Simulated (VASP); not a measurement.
# K3LuSi2O7 (P6_3/mmc) in VASP: single point with LDA

Aim: the single point of K3LuSi2O7 with LDA.

All numbers are computed with VASP 6.6.1; they aren't measurements. Logs are shortened: lines on timing, memory, paths and dates and some standing lists are left out, and cuts for length are marked.

## (1) The cell of the first run

Symmetry: P6_3/mmc, No. 194, hexagonal system. Conventional cell: a = 5.644 Å, b = 5.644 Å, c = 13.869 Å, α = 90.00°, β = 90.00°, γ = 120.00°. K (site symmetry -6m2) has 9 O at 2.76 to 3.26 Å and 2 Lu at 3.47 Å and 6 Si at 3.65 Å within 3.7 Å. Within 3.7 Å of K (site symmetry 3m) lie 9 O at 2.83 to 2.94 Å and 4 Si at 3.02 to 3.32 Å and 3 Lu at 3.47 Å. Within 2.9 Å of Lu (site symmetry -3m) lie 6 O at 2.17 Å. Si (site symmetry 3m) has 4 O at 1.61 to 1.64 Å within 2.1 Å. O (site symmetry m) has 1 Si at 1.61 Å and 1 Lu at 2.17 Å within 2.2 Å. Within 2.2 Å of O (site symmetry -6m2) lie 2 Si at 1.64 Å.

## (2) Single point, LDA

Input file INCAR:

```
ALGO     = Normal         # electronic algorithm
EDIFF    = 1E-6           # SCF threshold, eV
ENCUT    = 520            # plane-wave cutoff, eV
GGA      = CA             # functional
ISIF     = 2              # what is computed and relaxed
ISMEAR   = 0              # smearing method
LASPH    = True           # aspherical terms in the spheres
LCHARG   = False          # write CHGCAR
LREAL    = Auto         
LWAVE    = False          # write WAVECAR
NBANDS   = 121            # bands
NELM     = 60             # most SCF steps
PREC     = Accurate       # precision mode
SIGMA    = 0.02           # smearing width, eV
```

Input file KPOINTS:

```
k-points
0
Gamma
  6 6 2
```

Input file POSCAR:

```
K3LuSi2O7
1.0
    5.6437586046      0.0000000000      0.0000000000
   -2.8218793023      4.8876383244      0.0000000000
    0.0000000000      0.0000000000     13.8694663803
K Lu Si O
6 2 4 14
Direct
    0.0000000000      0.0000000000      0.2500000000
    0.0000000000      0.0000000000      0.7500000000
    0.3333333333      0.6666666667      0.0862777326
    0.6666666667      0.3333333333      0.5862777326
    0.3333333333      0.6666666667      0.4137222674
    0.6666666667      0.3333333333      0.9137222674
    0.0000000000      0.0000000000      0.0000000000
    0.0000000000      0.0000000000      0.5000000000
    0.6666666667      0.3333333333      0.1317847167
    0.3333333333      0.6666666667      0.6317847167
    0.6666666667      0.3333333333      0.3682152833
    0.3333333333      0.6666666667      0.8682152833
    0.3532040327      0.1766020164      0.0950187736
    0.1766020164      0.3532040327      0.5950187736
    0.8233979836      0.1766020164      0.0950187736
    0.6467959673      0.8233979836      0.5950187736
    0.8233979836      0.6467959673      0.0950187736
    0.1766020164      0.8233979836      0.5950187736
    0.8233979836      0.6467959673      0.4049812264
    0.6467959673      0.8233979836      0.9049812264
    0.8233979836      0.1766020164      0.4049812264
    0.1766020164      0.3532040327      0.9049812264
    0.3532040327      0.1766020164      0.4049812264
    0.1766020164      0.8233979836      0.9049812264
    0.6666666667      0.3333333333      0.2500000000
    0.3333333333      0.6666666667      0.7500000000
```

Potentials or basis: VASP PAW PBE potentials, release 64 (K_sv, Lu, Si, O).

Launch:

```bash
> cat potpaw_PBE.64/K_sv/POTCAR potpaw_PBE.64/Lu/POTCAR potpaw_PBE.64/Si/POTCAR potpaw_PBE.64/O/POTCAR > POTCAR
> mpirun -np 1 vasp_std > vasp.out
```

OUTCAR:

```text
EDIFF = 1E-6
   ENCUT = 520
   GGA = CA
   ISIF = 2
   ISMEAR = 0
   LASPH = True
   LREAL = Auto
   NELM = 60
   PREC = Accurate

 ion  position               nearest neighbor table
   1  0.000  0.000  0.250-  17 2.76  19 2.76  13 2.76  23 2.76  21 2.76  15 2.76   7 3.47   8 3.47

   2  0.000  0.000  0.750-  14 2.76  22 2.76  20 2.76  16 2.76  18 2.76  24 2.76   7 3.47   8 3.47

   3  0.333  0.667  0.086-  13 2.83  15 2.83  15 2.83  13 2.83  17 2.83  17 2.83  12 3.02   9 3.32
                             9 3.32   9 3.32   7 3.47   7 3.47   7 3.47
   4  0.667  0.333  0.586-  16 2.83  18 2.83  18 2.83  16 2.83  14 2.83  14 2.83  11 3.02  10 3.32
                            10 3.32  10 3.32   8 3.47   8 3.47   8 3.47
   5  0.333  0.667  0.414-  23 2.83  21 2.83  21 2.83  23 2.83  19 2.83  19 2.83  10 3.02  11 3.32
                            11 3.32  11 3.32   8 3.47   8 3.47   8 3.47
   6  0.667  0.333  0.914-  20 2.83  24 2.83  24 2.83  20 2.83  22 2.83  22 2.83   9 3.02  12 3.32
                            12 3.32  12 3.32   7 3.47   7 3.47   7 3.47
   7  0.000  0.000  0.000-  17 2.17  22 2.17  20 2.17  13 2.17  15 2.17  24 2.17   1 3.47   2 3.47
                             3 3.47   6 3.47   3 3.47   6 3.47   6 3.47   3 3.47
   8  0.000  0.000  0.500-  14 2.17  19 2.17  16 2.17  23 2.17  21 2.17  18 2.17   1 3.47   2 3.47
                             4 3.47   5 3.47   5 3.47   4 3.47   4 3.47   5 3.47
   9  0.667  0.333  0.132-  15 1.61  17 1.61  13 1.61  25 1.64   6 3.02   3 3.32   3 3.32   3 3.32

  10  0.333  0.667  0.632-  18 1.61  14 1.61  16 1.61  26 1.64   5 3.02   4 3.32   4 3.32   4 3.32

  11  0.667  0.333  0.368-  21 1.61  19 1.61  23 1.61  25 1.64   4 3.02   5 3.32   5 3.32   5 3.32

  12  0.333  0.667  0.868-  24 1.61  22 1.61  20 1.61  26 1.64   3 3.02   6 3.32   6 3.32   6 3.32

  13  0.353  0.177  0.095-   9 1.61   7 2.17   1 2.76   3 2.83   3 2.83
  14  0.177  0.353  0.595-  10 1.61   8 2.17   2 2.76   4 2.83   4 2.83
  15  0.823  0.177  0.095-   9 1.61   7 2.17   1 2.76   3 2.83   3 2.83
  16  0.647  0.823  0.595-  10 1.61   8 2.17   2 2.76   4 2.83   4 2.83
  17  0.823  0.647  0.095-   9 1.61   7 2.17   1 2.76   3 2.83   3 2.83
  18  0.177  0.823  0.595-  10 1.61   8 2.17   2 2.76   4 2.83   4 2.83
  19  0.823  0.647  0.405-  11 1.61   8 2.17   1 2.76   5 2.83   5 2.83
  20  0.647  0.823  0.905-  12 1.61   7 2.17   2 2.76   6 2.83   6 2.83
  21  0.823  0.177  0.405-  11 1.61   8 2.17   1 2.76   5 2.83   5 2.83
  22  0.177  0.353  0.905-  12 1.61   7 2.17   2 2.76   6 2.83   6 2.83
  23  0.353  0.177  0.405-  11 1.61   8 2.17   1 2.76   5 2.83   5 2.83
  24  0.177  0.823  0.905-  12 1.61   7 2.17   2 2.76   6 2.83   6 2.83
  25  0.667  0.333  0.250-   9 1.64  11 1.64
  26  0.333  0.667  0.750-  10 1.64  12 1.64

  LATTYP: Found a hexagonal cell.
 ALAT       =     5.6437586046
 C/A-ratio  =     2.4574875277

  Lattice vectors:

 A1 = (   5.6437586046,   0.0000000000,   0.0000000000)
 A2 = (  -2.8218793023,   4.8876383244,   0.0000000000)
[... 181 lines left out ...]
   EFERMI =   0.00;   METHOD = LEGACY
   ISMEAR =     0;   SIGMA  =   0.02  broadening in eV -4-tet -1-fermi 0-gaus
   EFERMI_NEDOS =   21; number of points for ismear=-14 and -15
   IALGO  =     38    algorithm
   IMIX   =      4    mixing-type and parameters
     AMIX     =   0.40;   BMIX     =  1.00
     AMIX_MAG =   1.60;   BMIX_MAG =  1.00
  volume/ion in A,a.u.               =      14.71        99.30
  Fermi-wavevector in a.u.,A,eV,Ry     =   1.327524  2.508657 23.977829  1.762321
  Thomas-Fermi vector in A             =   2.456830
   LORBIT       =      0    0 simple, 1 ext, 2 COOP (PROOUT), +10 PAW based schemes
   GGA     = CA    functional components
   LHFCALC =     F    Hartree Fock is set to
   AEXX    =    0.0000 exact exchange contribution
   IVDW    =     0    specifies the selected vdW correction
   LEPSILON=     F    determine dielectric tensor
   LRPA    =     F    only Hartree local field effects (RPA)
 non-spin polarized calculation
 Gauss-broadening in eV      SIGMA  =   0.02
  energy-cutoff  :      520.00
  volume of cell :      382.58
 maximum number of plane-waves:     10356
 NGX is ok and might be reduce to    42
   NGX = 21   NGY = 21   NGZ = 51

 number of electron     203.9999991 magnetization

 Free energy of the ion-electron system (eV)
  ---------------------------------------------------
  ext. energy  EPLUGINS =         0.00000000
  ---------------------------------------------------
  free energy    TOTEN  =      -194.25056494 eV

  energy without entropy =     -194.25056494  energy(sigma->0) =     -194.25056494

 E-fermi :   0.9536     XC(G=0): -10.1501

 val. band max:        0.8300068568   @ k =   0.0000   0.0000   0.0000
 cond. band min:       4.3819203324   @ k =   0.0000   0.0000   0.0000
 fundamental gap:      3.5519134755
 Fermi energy:         0.9536098487

 k-point     1 :       0.0000    0.0000    0.0000
  band No.  band energies     occupation
      1     -51.5604      2.00000
      2     -51.5604      2.00000
      3     -26.7899      2.00000
      4     -26.7868      2.00000
      5     -26.7658      2.00000
      6     -26.7626      2.00000
[... 1627 lines left out ...]
    113       8.1570      0.00000
    114       8.1570      0.00000
 [bands above 114 left out]

------------------------ aborting loop because EDIFF is reached ----------------------------------------

  FORCE on cell =-STRESS in cart. coord.  units (eV):
  Direction    XX          YY          ZZ          XY          YZ          ZX
  --------------------------------------------------------------------------------------
  -------------------------------------------------------------------------------------
  Total        3.1733884      3.1733884      2.6539026     -0.0000000     -0.0000000      0.0000000
  in kB       13.2894364     13.2894364     11.1139469     -0.0000000     -0.0000000      0.0000000
  external PRESSURE =      12.5642733 kB  Pullay stress =       0.0000000 kB

 VOLUME and BASIS-vectors are now :
 -----------------------------------------------------------------------------
  energy-cutoff  :      520.00
  volume of cell :      382.58
      direct lattice vectors                 reciprocal lattice vectors
     5.643758605  0.000000000  0.000000000     0.177186884  0.102298895  0.000000000
    -2.821879302  4.887638324  0.000000000     0.000000000  0.204597790  0.000000000
     0.000000000  0.000000000 13.869466380     0.000000000  0.000000000  0.072100827

 POSITION                                       TOTAL-FORCE (eV/Angst)
 -----------------------------------------------------------------------------------
      0.00000      0.00000      3.46737        -0.000000      0.000000      0.000000
      0.00000      0.00000     10.40210        -0.000000     -0.000000      0.000000
     -0.00000      3.25843      1.19663        -0.000000      0.000000      0.016720
      2.82188      1.62921      8.13136        -0.000000      0.000000      0.016720
     -0.00000      3.25843      5.73811        -0.000000      0.000000     -0.016720
      2.82188      1.62921     12.67284        -0.000000      0.000000     -0.016720
[... 18 lines left out ...]
      2.82188      1.62921      3.46737        -0.000000      0.000000      0.000000
     -0.00000      3.25843     10.40210        -0.000000     -0.000000      0.000000
 -----------------------------------------------------------------------------------
    total drift:                               -0.000000     -0.000000      0.000000

  FREE ENERGIE OF THE ION-ELECTRON SYSTEM (eV)
  ---------------------------------------------------
  free  energy   TOTEN  =      -194.2505649421 eV

  energy  without entropy=     -194.2505649421  energy(sigma->0) =     -194.25056494
```

Wall time 36 min (1 thread of Intel Xeon Platinum 8259CL at 2.50GHz (Skylake/Cascade Lake), shared host); peak memory 0.62 GiB.

What came out:

```
Free energy            : -194.2506 eV
Pressure               : 1.3 GPa
Largest force          : 0.172 eV/Å
Band gap on the k mesh : 3.55 eV
```

Forces in eV/Å, atoms in the order of the input:
```
K    0.000  0.000  0.000
K    0.000  0.000  0.000
K    0.000  0.000  0.017
K    0.000  0.000  0.017
K    0.000  0.000 -0.017
K    0.000  0.000 -0.017
Lu   0.000  0.000  0.000
Lu   0.000  0.000  0.000
Si   0.000  0.000  0.076
Si   0.000  0.000  0.076
Si   0.000  0.000 -0.076
Si   0.000  0.000 -0.076
O   -0.145 -0.084 -0.039
O    0.000 -0.168 -0.039
O    0.145 -0.084 -0.039
O    0.145  0.084 -0.039
O    0.000  0.168 -0.039
O   -0.145  0.084 -0.039
O    0.000  0.168  0.039
O    0.145  0.084  0.039
O    0.145 -0.084  0.039
O    0.000 -0.168  0.039
O   -0.145 -0.084  0.039
O   -0.145  0.084  0.039
O    0.000  0.000  0.000
O    0.000  0.000  0.000
```

Stress tensor (GPa, compression positive):
```
1.33 0.00 0.00
0.00 1.33 0.00
0.00 0.00 1.11
```

Caveat: the PAW data sets were made with another functional, which shifts forces and pressure a little; spin-orbit coupling is left out, which moves the levels of the heavy elements. A k mesh can miss the band edges.
